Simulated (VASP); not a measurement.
# ScIn (P4/mmm) in VASP: further runs

ScIn is run at these levels: r2SCAN; tasks: single point.

Program: VASP 6.6.1. These are calculated values, not measurements. Logs are shortened: lines on timing, memory, paths and dates and some standing lists are left out, and cuts for length are marked.

**1. The cell of the first run**

The structure is tetragonal, space group P4/mmm (No. 123). The conventional cell has a = 2.864 Å, b = 2.864 Å, c = 3.925 Å, α = 90.00°, β = 90.00°, γ = 90.00°. Within 3.7 Å of Sc (site symmetry 4/mmm) lie 8 In at 2.82 Å and 4 Sc at 2.86 Å. In (site symmetry 4/mmm) has 8 Sc at 2.82 Å and 4 In at 2.86 Å within 3.7 Å.

**2. Single point, r2SCAN, collinear spin (16.09 Å³/atom)**

Input file POSCAR:

```
ScIn
1.0
    2.8635670649      0.0000000000      0.0000000000
    0.0000000000      2.8635670649      0.0000000000
    0.0000000000      0.0000000000      3.9254733483
Sc In
1 1
Direct
    0.0000000000      0.0000000000      0.0000000000
    0.5000000000      0.5000000000      0.5000000000
```

Input file INCAR.step1:

```
SYSTEM = ScIn
PREC = Accurate
ENCUT = 520
ISMEAR = -1
SIGMA = 0.05
LREAL = .FALSE.
LASPH = .TRUE.
NELM = 150
ISPIN = 2
MAGMOM = 1 0
LMAXMIX = 4
NBANDS = 23
GGA = PE
ALGO = Normal
EDIFF = 1E-4
LWAVE = .TRUE.
LCHARG = .FALSE.
```

Input file INCAR.step2:

```
SYSTEM = ScIn
PREC = Accurate
ENCUT = 520
EDIFF = 1E-6
ISMEAR = -1
SIGMA = 0.05
LREAL = .FALSE.
LASPH = .TRUE.
NELM = 150
ALGO = Normal
ISIF = 2
LWAVE = .FALSE.
LCHARG = .FALSE.
ISPIN = 2
MAGMOM = 1 0
LORBIT = 11
LMAXMIX = 4
METAGGA = R2SCAN
LMIXTAU = .TRUE.
NBANDS = 23
ISTART = 1
```

Input file KPOINTS:

```
regular mesh
0
G
  10 10 8
  0 0 0
```

Potentials or basis: VASP PAW PBE potentials, release 64 (Sc_sv, In_d).

Started as:

```bash
cat potpaw_PBE.64/Sc_sv/POTCAR potpaw_PBE.64/In_d/POTCAR > POTCAR
cp INCAR.step1 INCAR
mpirun -np 1 vasp_std > vasp.out
cp INCAR.step2 INCAR
mpirun -np 1 vasp_std > vasp.out
```

OUTCAR:

```text
SYSTEM = ScIn
   PREC = Accurate
   ENCUT = 520
   EDIFF = 1E-6
   ISMEAR = -1
   LREAL = .FALSE.
   LASPH = .TRUE.
   NELM = 150
   ISIF = 2
   ISPIN = 2
   LORBIT = 11
   METAGGA = R2SCAN
   ISTART = 1

 ion  position               nearest neighbor table
   1  0.000  0.000  0.000-   2 2.82   2 2.82   2 2.82   2 2.82   2 2.82   2 2.82   2 2.82   2 2.82

   2  0.500  0.500  0.500-   1 2.82   1 2.82   1 2.82   1 2.82   1 2.82   1 2.82   1 2.82   1 2.82

  LATTYP: Found a simple tetragonal cell.
 ALAT       =     2.8635670649
 C/A-ratio  =     1.3708333904

  Lattice vectors:

 A1 = (   2.8635670649,   0.0000000000,   0.0000000000)
 A2 = (   0.0000000000,   2.8635670649,   0.0000000000)
 A3 = (   0.0000000000,   0.0000000000,   3.9254733483)

Analysis of symmetry for initial positions (statically):
=====================================================================
 Subroutine PRICEL returns:
 Original cell was already a primitive cell.

 Routine SETGRP: Setting up the symmetry group for a
 simple tetragonal supercell.

 Subroutine GETGRP returns: Found 16 space group operations
 (whereof 16 operations were pure point group operations)
 out of a pool of 16 trial point group operations.

The static configuration has the point symmetry D_4h.

Analysis of symmetry for dynamics (positions and initial velocities):
=====================================================================
 Subroutine PRICEL returns:
 Original cell was already a primitive cell.

 Routine SETGRP: Setting up the symmetry group for a
 simple tetragonal supercell.

 Subroutine GETGRP returns: Found 16 space group operations
 (whereof 16 operations were pure point group operations)
 out of a pool of 16 trial point group operations.

The dynamic configuration has the point symmetry D_4h.

Analysis of structural, dynamic, and magnetic symmetry:
=====================================================================
 Subroutine PRICEL returns:
 Original cell was already a primitive cell.

 Routine SETGRP: Setting up the symmetry group for a
 simple tetragonal supercell.

 Subroutine GETGRP returns: Found 16 space group operations
 (whereof 16 operations were pure point group operations)
 out of a pool of 16 trial point group operations.

The overall configuration has the point symmetry D_4h.

 Subroutine INISYM returns: Found 16 space group operations
 (whereof 16 operations are pure point group operations),
 and found     1 'primitive' translations

----------------------------------------------------------------------------------------
[... 116 lines left out ...]
  Thomas-Fermi vector in A             =   2.598017
   LORBIT       =     11    0 simple, 1 ext, 2 COOP (PROOUT), +10 PAW based schemes
   METAGGA = R2SCAN    functional components
   LHFCALC =     F    Hartree Fock is set to
   AEXX    =    0.0000 exact exchange contribution
   IVDW    =     0    specifies the selected vdW correction
   LEPSILON=     F    determine dielectric tensor
   LRPA    =     F    only Hartree local field effects (RPA)
 spin polarized calculation
  energy-cutoff  :      520.00
  volume of cell :       32.19
 maximum number of plane-waves:       886
 NGX is ok and might be reduce to    24
   NGX = 11   NGY = 11   NGZ = 15

 number of electron      24.0000004 magnetization       0.4701115

 Free energy of the ion-electron system (eV)
  ---------------------------------------------------
  ext. energy  EPLUGINS =         0.00000000
  ---------------------------------------------------
  free energy    TOTEN  =       -33.68464645 eV

  energy without entropy =      -33.67615097  energy(sigma->0) =      -33.68039871

 E-fermi :  10.4604     XC(G=0): -13.2775

 val. band max:       10.4494863766   @ k =   0.0000   0.0000   0.0000
 cond. band min:      10.4677924962   @ k =   0.3000   0.2000   0.0000
 fundamental gap:      0.0183061196
 Fermi energy:        10.4604040708

 spin component 1

 k-point     1 :       0.0000    0.0000    0.0000
  band No.  band energies     occupation
      1     -40.6292      1.00000
      2     -18.4211      1.00000
      3     -18.0194      1.00000
      4     -18.0194      1.00000
      5      -5.6351      1.00000
      6      -5.2272      1.00000
[... 613 lines left out ...]
     22      25.9908      0.00000
     23      29.6760      0.00000

 [... further k-points ...]

 spin component 2

 k-point     1 :       0.0000    0.0000    0.0000
  band No.  band energies     occupation
      1     -40.2668      1.00000
      2     -18.2091      1.00000
      3     -17.6056      1.00000
      4     -17.6056      1.00000
      5      -5.6243      1.00000
      6      -5.2278      1.00000
[... 613 lines left out ...]
     22      26.3308      0.00000
     23      29.8463      0.00000

 [... further k-points ...]

------------------------ aborting loop because EDIFF is reached ----------------------------------------

  FORCE on cell =-STRESS in cart. coord.  units (eV):
  Direction    XX          YY          ZZ          XY          YZ          ZX
  --------------------------------------------------------------------------------------
  -------------------------------------------------------------------------------------
  Total        9.3758015      9.3758015      9.9631910      0.0000000     -0.0000000      0.0000000
  in kB      466.6725276    466.6725276    495.9093422      0.0000000     -0.0000000      0.0000000
  external PRESSURE =     476.4181325 kB  Pullay stress =       0.0000000 kB

 VOLUME and BASIS-vectors are now :
 -----------------------------------------------------------------------------
  energy-cutoff  :      520.00
  volume of cell :       32.19
      direct lattice vectors                 reciprocal lattice vectors
     2.863567065  0.000000000  0.000000000     0.349214800  0.000000000  0.000000000
     0.000000000  2.863567065  0.000000000     0.000000000  0.349214800  0.000000000
     0.000000000  0.000000000  3.925473348     0.000000000  0.000000000  0.254746348

 POSITION                                       TOTAL-FORCE (eV/Angst)
 -----------------------------------------------------------------------------------
      0.00000      0.00000      0.00000         0.000000      0.000000      0.000000
      1.43178      1.43178      1.96274         0.000000      0.000000      0.000000
 -----------------------------------------------------------------------------------
    total drift:                                0.000000      0.000000     -0.000000

  FREE ENERGIE OF THE ION-ELECTRON SYSTEM (eV)
  ---------------------------------------------------
  free  energy   TOTEN  =       -33.6846464508 eV

  energy  without entropy=      -33.6761509722  energy(sigma->0) =      -33.68039871

 total charge

# of ion       s       p       d       tot
------------------------------------------
    1        2.237   6.214   1.399   9.849
    2        0.939   1.221   9.857  12.016
--------------------------------------------------
tot          3.175   7.435  11.255  21.865

 magnetization (x)

# of ion       s       p       d       tot
------------------------------------------
    1        0.019   0.020   0.350   0.389
    2       -0.008  -0.011   0.012  -0.008
--------------------------------------------------
tot          0.011   0.009   0.361   0.381
```

OSZICAR.step1:

```text
N       E                     dE             d eps       ncg     rms          rms(c)
DAV:   1     0.209062943354E+03    0.20906E+03   -0.10643E+04 10060   0.139E+03
DAV:   2     0.460182750682E+01   -0.20446E+03   -0.19834E+03  9674   0.374E+02
DAV:   3    -0.847220330667E+01   -0.13074E+02   -0.12950E+02 11254   0.105E+02
DAV:   4    -0.881068080329E+01   -0.33848E+00   -0.33832E+00 12259   0.172E+01
DAV:   5    -0.882800420462E+01   -0.17323E-01   -0.17323E-01 13990   0.378E+00    0.126E+01
DAV:   6    -0.834564230704E+01    0.48236E+00   -0.89654E-01 13159   0.123E+01    0.499E+00
DAV:   7    -0.827315912505E+01    0.72483E-01   -0.14920E-01 13525   0.510E+00    0.219E+00
DAV:   8    -0.827264033956E+01    0.51879E-03   -0.22530E-02 13280   0.156E+00    0.110E+00
DAV:   9    -0.827036656238E+01    0.22738E-02   -0.21024E-03 13985   0.403E-01    0.459E-01
DAV:  10    -0.826978673362E+01    0.57983E-03   -0.51761E-04 12101   0.221E-01    0.137E-01
DAV:  11    -0.826980471834E+01   -0.17985E-04   -0.12420E-04  8122   0.126E-01
   1 F= -.82698047E+01 E0= -.82645334E+01  d E =-.105427E-01  mag=     0.4379
```

Run time: 6.8 min. Hardware: 1 thread of Intel Xeon Platinum 8259CL at 2.50GHz (Skylake/Cascade Lake), shared host; peak memory 0.25 GiB.

What came out:

- Free energy: -33.6846 eV
- Pressure: 47.6 GPa
- Net moment: 0.47 μB per cell
- Site moments: Sc +0.39; In -0.01 μB
- Valence electrons inside the program's atomic spheres: Sc 9.85; In 12.02

Levels at points of the mesh, in eV from the Fermi level:
Spin up:
```csv
k point,band 9,band 10,band 11,band 12,band 13,band 14,band 15,band 16
"(0.00, 0.00, 0.00)",-14.89,-11.00,-1.21,-0.84,-0.01,3.69,3.69,4.96
"(0.50, 0.00, 0.00)",-14.91,-5.59,-5.57,-1.86,-0.28,2.52,3.76,6.02
"(0.50, 0.50, 0.00)",-14.48,-3.83,-1.22,-1.22,1.10,1.20,1.20,5.63
"(0.00, 0.00, 0.50)",-14.88,-9.01,-5.99,-0.97,1.60,2.47,2.47,4.91
"(0.50, 0.00, 0.50)",-14.87,-6.04,-3.67,-1.58,-0.69,3.04,3.19,3.75
"(0.50, 0.50, 0.50)",-14.48,-3.19,-3.14,-3.14,1.12,3.42,5.23,5.64
```
Spin down:
```csv
k point,band 10,band 11,band 12,band 13,band 14,band 15
"(0.00, 0.00, 0.00)",-10.91,-0.58,0.06,0.58,3.87,3.87
"(0.50, 0.00, 0.00)",-5.55,-5.40,-1.69,0.77,2.60,3.95
"(0.50, 0.50, 0.00)",-3.87,-1.08,-1.08,1.32,1.49,1.49
"(0.00, 0.00, 0.50)",-9.01,-5.58,0.47,1.99,2.60,2.60
"(0.50, 0.00, 0.50)",-6.01,-3.62,-1.42,0.54,3.13,3.50
"(0.50, 0.50, 0.50)",-3.21,-3.00,-3.00,1.01,3.74,5.33
```

Caveat: the cell stands under pressure; a moment this small can come from the mesh or the smearing; the PAW data sets were made with another functional, which shifts forces and pressure a little; spin-orbit coupling is left out, which moves the levels of the heavy elements.

[end of part 1 of 2]
